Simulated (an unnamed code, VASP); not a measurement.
## Al2O3 (amorphous Al2O3): VASP beside the unnamed code

Wanted: the spread between two codes on one cell, functional and k mesh. The cell is taken from a series of runs on this material, whose earlier steps may have relaxed, scaled, displaced or heated it; both programs get it as it stands.

Main program and level: unnamed code; plane waves, with VASP 6.6.1 beside it; PBE.

## 1. Set-up

The cell holds 155 atoms: 62 Al and 93 O. Cell: a = 12.247 Å, b = 12.403 Å, c = 12.493 Å, α = 91.3°, β = 91.3°, γ = 90.2°. As first built, before any earlier steps moved the atoms or strained the cell (in the runner's words): 155 atoms (62 Al, 93 O) placed at random at 2.7 g/cm^3, melted at 5000 K for 10 ps at fixed volume with the Morse and Coulomb pair potential with partial charges (Pedone, Malavasi, Menziani, Cormack and Segre, J. Phys. Chem. B 110, 11780 (2006)). Quenched from 5000 K to 300 K at 20 K/ps and fixed volume, held 5 ps, then minimised at fixed cell.

## 2. VASP: single point, PBE

With cell and atoms fixed, the geometry can't cause a difference; cores, projectors, grids and the points listed under the comparison can.

Lines of VASP's logs that name or quote its potential files are left out.

INCAR

```
SYSTEM = Al2O3
PREC = Accurate
ENCUT = 600
EDIFF = 1E-06
NELM = 120
ISMEAR = 0
SIGMA = 0.01
LREAL = Auto
ALGO = Normal
GGA = PE
NBANDS = 480
LORBIT = 11
LWAVE = .FALSE.
LCHARG = .FALSE.
ISIF = 2
LASPH = .TRUE.
GGA_COMPAT = .FALSE.
EFERMI = MIDGAP
```

POSCAR

```
Al2O3
1.0
   12.2464000000     -0.0189400000     -0.1412200000
   -0.0189400000     12.4020500000     -0.1467500000
   -0.1412200000     -0.1467500000     12.4917600000
Al O
62 93
Direct
    0.3121900000      0.6726200000      0.0156300000
    0.8542400000      0.9300900000      0.4688900000
    0.1909800000      0.5906300000      0.8165700000
    0.4374300000      0.8801900000      0.5300500000
    0.0274300000      0.7542700000      0.6827300000
    0.5707100000      0.3498900000      0.9459500000
    0.9418100000      0.8288000000      0.8921300000
    0.0556900000      0.5800000000      0.4760900000
    0.2530800000      0.2387500000      0.4132600000
    0.8435500000      0.2491400000      0.2435400000
    0.4310400000      0.9269700000      0.2597600000
    0.6264400000      0.7062500000      0.5784800000
    0.1917500000      0.0542600000      0.1756700000
    0.2100400000      0.2180900000      0.9792000000
    0.4441400000      0.4339000000      0.4896700000
    0.0785200000      0.3224300000      0.5689900000
    0.3228800000      0.0085300000      0.9702100000
    0.9391000000      0.0305400000      0.1683400000
    0.1884400000      0.8542500000      0.5310800000
    0.7845400000      0.8823800000      0.7396800000
    0.6099400000      0.5474700000      0.3500900000
    0.5833100000      0.7254800000      0.7848800000
    0.6211300000      0.3063500000      0.3402500000
    0.4010000000      0.6598500000      0.2450900000
    0.7506400000      0.9282400000      0.0210500000
    0.2723300000      0.0048000000      0.3969100000
    0.0471600000      0.1740500000      0.7651900000
    0.4673600000      0.1979100000      0.4763500000
    0.0754500000      0.4162100000      0.2768400000
    0.2406000000      0.1163000000      0.6174000000
[... 119 atom lines left out ...]
    0.8211200000      0.4122500000      0.5121200000
    0.7066100000      0.3949100000      0.9264300000
    0.5936600000      0.3452100000      0.2117100000
    0.0780800000      0.5065700000      0.8571000000
    0.7410300000      0.6040200000      0.5902700000
    0.3343000000      0.1522700000      0.9429800000
```

KPOINTS

```
Automatic mesh
0
Gamma
1 1 1
0 0 0
```

PAW data sets: Al and O (PBE family, release 64).

Launch:

```
$ export OMP_NUM_THREADS=3
$ mpirun -np 1 vasp_gam
```

Numbers of over 12 decimals in the logs are rounded to 6 here.

The program printed:

```text
[banner, memory and clock lines left out]
running    1 mpi-ranks, on    1 nodes
[...]
Offloading initialized ...    1 GPUs detected
[...]
LDA part: xc-table for (Slater+PW92), standard interpolation
 POSCAR, INCAR and KPOINTS ok, starting setup
[...]
entering main loop
       N       E                     dE             d eps       ncg     rms          rms(c)
DAV:   1     0.689692988693E+04    0.68969E+04   -0.46328E+05   968   0.169E+03
DAV:   2    -0.643208279863E+03   -0.75401E+04   -0.72767E+04  1200   0.375E+02
DAV:   3    -0.129797043158E+04   -0.65476E+03   -0.64996E+03  1128   0.116E+02
DAV:   4    -0.131137567805E+04   -0.13405E+02   -0.13346E+02  1128   0.181E+01
[...]
DAV:  16    -0.113898190874E+04    0.12193E-04   -0.15187E-04  1144   0.372E-02    0.190E-02
DAV:  17    -0.113898190610E+04    0.26429E-05   -0.74440E-05  1152   0.175E-02    0.956E-03
DAV:  18    -0.113898190627E+04   -0.17166E-06   -0.94507E-06  1096   0.525E-03
   1 F= -.11389819E+04 E0= -.11389819E+04  d E =0.000000E+00
```

Parts of OUTCAR (step 2):

```text
  FREE ENERGIE OF THE ION-ELECTRON SYSTEM (eV)
  ---------------------------------------------------
  free  energy   TOTEN  =     -1138.9819062727 eV

  energy  without entropy=    -1138.9819062727  energy(sigma->0) =    -1138.98190627

[... 1 further part left out ...]
```

The run ends at a pressure of -0.30 GPa, with forces up to 0.057 eV/Å.

## 3. The unnamed code: single point, PBE

The unnamed code runs on its default PAW (the set named soft_2) files.

The same cell, functional and mesh now go to the unnamed code, which takes its cutoff from its data sets.

input.yaml

```yaml
crystal:
  lattice:
    - [12.2464, -0.01894, -0.14122]
    - [-0.01894, 12.40205, -0.14675]
    - [-0.14122, -0.14675, 12.49176]
  atoms:
    - { symbol: Al, position: [0.31219, 0.67262, 0.01563] }
    - { symbol: Al, position: [0.85424, 0.93009, 0.46889] }
    - { symbol: Al, position: [0.19098, 0.59063, 0.81657] }
    - { symbol: Al, position: [0.43743, 0.88019, 0.53005] }
    - { symbol: Al, position: [0.02743, 0.75427, 0.68273] }
    - { symbol: Al, position: [0.57071, 0.34989, 0.94595] }
    - { symbol: Al, position: [0.94181, 0.8288, 0.89213] }
    - { symbol: Al, position: [0.05569, 0.58, 0.47609] }
    - { symbol: Al, position: [0.25308, 0.23875, 0.41326] }
    - { symbol: Al, position: [0.84355, 0.24914, 0.24354] }
    - { symbol: Al, position: [0.43104, 0.92697, 0.25976] }
    - { symbol: Al, position: [0.62644, 0.70625, 0.57848] }
    - { symbol: Al, position: [0.19175, 0.05426, 0.17567] }
    - { symbol: Al, position: [0.21004, 0.21809, 0.9792] }
    - { symbol: Al, position: [0.44414, 0.4339, 0.48967] }
    - { symbol: Al, position: [0.07852, 0.32243, 0.56899] }
    - { symbol: Al, position: [0.32288, 0.00853, 0.97021] }
    - { symbol: Al, position: [0.9391, 0.03054, 0.16834] }
    - { symbol: Al, position: [0.18844, 0.85425, 0.53108] }
    - { symbol: Al, position: [0.78454, 0.88238, 0.73968] }
    - { symbol: Al, position: [0.60994, 0.54747, 0.35009] }
    - { symbol: Al, position: [0.58331, 0.72548, 0.78488] }
    - { symbol: Al, position: [0.62113, 0.30635, 0.34025] }
    - { symbol: Al, position: [0.401, 0.65985, 0.24509] }
    - { symbol: Al, position: [0.75064, 0.92824, 0.02105] }
    - { symbol: Al, position: [0.27233, 0.0048, 0.39691] }
    - { symbol: Al, position: [0.04716, 0.17405, 0.76519] }
    - { symbol: Al, position: [0.46736, 0.19791, 0.47635] }
    - { symbol: Al, position: [0.07545, 0.41621, 0.27684] }
    - { symbol: Al, position: [0.2406, 0.1163, 0.6174] }
[... 119 atom lines left out ...]
    - { symbol: O, position: [0.82112, 0.41225, 0.51212] }
    - { symbol: O, position: [0.70661, 0.39491, 0.92643] }
    - { symbol: O, position: [0.59366, 0.34521, 0.21171] }
    - { symbol: O, position: [0.07808, 0.50657, 0.8571] }
    - { symbol: O, position: [0.74103, 0.60402, 0.59027] }
    - { symbol: O, position: [0.3343, 0.15227, 0.94298] }
kpoints:
  mp_grid: { grid: [1, 1, 1] }
hamiltonian:
  xc: pbe
scf:
  occupations: { method: fixed }
output:
  forces: true
  stress: true
  populations: true
  dos:
    method: { smearing: { sigma: 0.15 } }
    de: 0.1
    projected: { site_lists: { Al: [Al], O: [O] } }
  eigenvalues: true
  write_density: true
  write_potential: true
  volumetric_format: npy
  elf: true
```

Launch:

```
$ dft run input.yaml --threads 4 --pin off --max-ram 8192MiB --backend cpu --events-out ev --progress --plain --runs-dir out
```

The program printed:

```text
Engine: dft, aarch64-unknown-linux-gnu
Pseudopotentials: kind: paw
Pseudopotential: Al, paw, valence charge 3, recommended cutoff 420 eV (normal), Al.paw
Pseudopotential: O, paw, valence charge 6, recommended cutoff 420 eV (normal), O.paw
Functional definition: PBE
  parameter kappa = 0.804
  parameter beta = 0.066725
  exchange = pbe_x(kappa = kappa, mu = beta*pi^2/3)
  correlation = pbe_c(beta = beta)
Crystal: 155 atoms, lattice volume = 1896.738 Å³
Basis set: ecut = 420 eV, 37047 PW (Γ), exchange–correlation on 180×180×180 points (8 copies of the dense FFT grid, shifted against one another)
Bands: 527, of which v1, the nominal top of the filled ones, is band 372 counted from 1 (371 counted from 0)
Symmetry: 1 space group operations
Space group: P1 (ITA 1), of the structure as read, at distance tolerance 1.2e-4 Å
k-points: 1
Non-local potential: Al, projectors of the file, l = 0: 2, l = 1: 2, l = 2: 1
Non-local potential: O, projectors of the file, l = 0: 2, l = 1: 2, l = 2: 1
PAW form: soft (Blöchl's): semilocal exchange-correlation on the pseudo side does not see the compensation charge
PAW one-centre angular grid: Al, 110 points (default); XC on 64 Gauss nodes
PAW one-centre angular grid: O, 110 points (default); XC on 64 Gauss nodes
Initial density: superposition of atomic densities (neutral atoms: chi_scale 0, normalization atom), corrected by the library's trained network
Initial wavefunctions: pseudopotential atomic-orbital guess
Functional: x = pbe(κ = 0.804, μ = 0.219515), c = pbe(β = 0.066725)
SCF iter   1: F=—  HF=-86308.146469 eV  |F-HF|=—  |Δ(HF+E_count)|=         —  Δρ=2.35e-3  dr2=1.80e-1  ethr=1.77e-3  ⟨swp⟩=5.0  Hψ=1904  notcnv=0  defer=150
preconditioner: auto → Resta (q_TF=auto, 2.334 Å⁻¹)  ε∞=3.3  [insulator: Δε(μ)=3.258 eV  Ē_g=15.307 eV  n_scr=416 (ndim 8)  ℏωp=23.3 eV  f_vac=0.075  ε∞_Penn≈3.3]
SCF iter   2: F=—  HF=-86308.124284 eV  |F-HF|=—  |Δ(HF+E_count)|=   2.22e-2  Δρ=1.30e-3  dr2=4.30e-2  ethr=2.42e-5  ⟨swp⟩=2.0  Hψ=981  notcnv=0  defer=153
SCF iter   3: F=—  HF=-86308.123827 eV  |F-HF|=—  |Δ(HF+E_count)|=   4.57e-4  Δρ=5.82e-4  dr2=1.21e-2  ethr=5.78e-6  ⟨swp⟩=3.0  Hψ=684  notcnv=0  defer=153
SCF iter   4: F=—  HF=-86308.122799 eV  |F-HF|=—  |Δ(HF+E_count)|=   1.03e-3  Δρ=1.84e-4  dr2=7.29e-4  ethr=1.62e-6  ⟨swp⟩=3.0  Hψ=663  notcnv=0  defer=153
SCF iter   5: F=—  HF=-86308.122960 eV  |F-HF|=—  |Δ(HF+E_count)|=   1.61e-4  Δρ=1.31e-4  dr2=2.59e-4  ethr=9.80e-8  ⟨swp⟩=2.0  Hψ=683  notcnv=0  defer=153
SCF iter   6: F=—  HF=-86308.122966 eV  |F-HF|=—  |Δ(HF+E_count)|=   6.47e-6  Δρ=2.95e-5  dr2=1.79e-5  ethr=3.48e-8  ⟨swp⟩=2.0  Hψ=683  notcnv=0  defer=148
SCF iter   7: F=—  HF=-86308.127486 eV  |F-HF|=—  |Δ(HF+E_count)|=   4.52e-3  Δρ=1.15e-5  dr2=2.37e-6  ethr=2.41e-9  ⟨swp⟩=2.0  Hψ=899  notcnv=0  defer=148
SCF iter   8: F=—  HF=-86308.127488 eV  |F-HF|=—  |Δ(HF+E_count)|=   1.90e-6  Δρ=8.20e-6  dr2=1.05e-6  ethr=3.19e-10  ⟨swp⟩=2.0  Hψ=751  notcnv=0  defer=148
SCF iter   9: F=-86308.127488 eV  HF=-86308.127488 eV  |F-HF|=3.18e-8  |Δ(HF+E_count)|=   2.46e-8  Δρ=1.66e-6  dr2=5.09e-8  ethr=1.34e-11  ⟨swp⟩=20.0  Hψ=5226  notcnv=0
SCF 1 converged in 9 iterations: F = -86308.127488 eV  dr2 = 5.09e-8
  greatest PAW one-centre occupation: 0.863 electrons in one spin orbital (limit 2), on the O atom at site 72 (counted from 0), in its partial waves of l = 0
SCF converged after 9 iterations
Free energy (F): -86308.127488 eV
Harris-Foulkes:  -86308.127488 eV  (|F-HF|=3.18e-8)
Internal energy: -86308.127488 eV  (E = F + TS)
E sigma→0 (E₀):  -86308.127488 eV
Fermi energy:    4.268535 eV
--- Per-component energies (eV) ---
  E_band       = -2015.450117
  E_kinetic    = 18100.868481
  E_local      = -44362.654641  (includes V_loc(G=0)·N_el)
  E_nonlocal   = 5060.153871
  E_hartree    = 16736.758350
  E_xc         = -9417.201280
  E_vxc        = -10669.409694  (∫ρ·V_xc dr)
  E_paw        = -43740.803492  (= ΣΔE_a)
  E_vpaw       = -3618.148966  (= ΣTr[D̂ρ^β])
  E_aug_tail   = 0.233977  (compensation charges beyond the density's cutoff)
  E_ewald      = -28685.482754
  E_smearing   = -0.000000  (= −TS)
  E_closure    = 0.000000  (closes the sum)
  Σ components = -86308.127488   (vs F -86308.127488, Δ=0.00e0)
--- Forces (eV/Å), atoms counted from 1 ---
  atom   1  Al    -0.00286020     0.02231329    -0.00564364
  atom   2  Al     0.00351679     0.00492154     0.00534130
  atom   3  Al    -0.01048449    -0.00043409     0.00030168
  atom   4  Al    -0.01283195     0.00335981    -0.01375227
  atom   5  Al    -0.00845397     0.01462683     0.00125788
  atom   6  Al    -0.01117324     0.01510857    -0.00654174
  atom   7  Al     0.00777802    -0.00900346     0.00089321
  atom   8  Al    -0.00372447     0.01001165    -0.00805851
  atom   9  Al     0.00294604    -0.00039513     0.01694316
  atom  10  Al     0.02077899     0.00002158     0.01457733
[...]
-0.009688      -0.024471      -0.026890
  P = ⅓ Tr σ = -0.0141 GPa (-0.141 kbar)
--- Band table (eV) ---
  k-point 0: bands = [... 368 lower, 3.9383, 4.0387, 4.0869, 4.2685, 7.4093, 8.8608, 8.8876, 9.0131, ... 151 higher]
--- Löwdin populations: 155 sites ---
  site symbol       q [e]
     0     Al      1.6293
     1     Al      1.6645
     2     Al      1.6023
     3     Al      1.6369
     4     Al      1.6289
     5     Al      1.6084
     6     Al      1.6336
     7     Al      1.6769
     8     Al      1.6601
     9     Al      1.6466
    10     Al      1.6246
    11     Al      1.6683
    12     Al      1.6315
    13     Al      1.6317
    14     Al      1.5998
    15     Al      1.6334
    16     Al      1.6390
    17     Al      1.6398
    18     Al      1.6542
    19     Al      1.6441
    20     Al      1.6657
    21     Al      1.6128
    22     Al      1.6423
    23     Al      1.6101
[...]
147      O      6.8365
   148      O      6.8480
   149      O      6.8454
   150      O      6.8539
   151      O      6.8675
   152      O      6.8352
   153      O      6.8350
   154      O      6.8414
  spilling = 0.008483 (of n_electrons = 744.000000)
```

It took 44 s on 4 threads of Arm Neoverse V2, shared host; peak memory 2.7 GiB.

In the SCF lines HF is the Harris–Foulkes energy and dr2 the Hartree energy of the density residual, in eV; the loop may stop once dr2 is under the threshold and the program's other checks hold. Hψ counts applications of the Hamiltonian.

## 4. Comparison

Known differences besides the potentials themselves: fixed occupations in the unnamed code, narrow Gaussian smearing in VASP; the cutoff is 420 eV in the unnamed code and 600 eV in VASP (PREC = Accurate, projectors in real space). Total energies have different zeros and are not compared.

Both answers:

| quantity | unnamed code | VASP | difference |
| --- | --- | --- | --- |
| pressure (GPa) | -0.01 | -0.30 | +0.28 |
| gap on the k mesh (eV) | 3.141 | 3.124 | +0.017 |

The largest component of a force difference here is 33 meV/Å. A gap on the mesh is an upper bound, since the band edges may lie between its points.

## 5. What came out

```
difference in gap on the k mesh (single point, PBE) : 0.017 eV
r.m.s. force difference (single point, PBE)         : 10 meV/Å
```

What this shows: The r.m.s. force difference is 10 meV/Å (single point, PBE), within the 12 meV/Å picked in this series as the mark of a large difference. How closely two codes agree says nothing of how well the functional describes the real material.

[Lines on the potential files, build, host, timing and source positions are cut from VASP's logs without a mark.]

[Logs are printed without paths, hosts, clocks, repeated set-up lines and the standing remarks that a program may print on its own settings, such as how far it seeks lower states.]

[Hosts, paths, dates, database ids (printed as entryN), source tags and the programs' standing remarks are cut or masked in the printed files.]

[VASP runs that did not converge can be left out without a line of their own.]
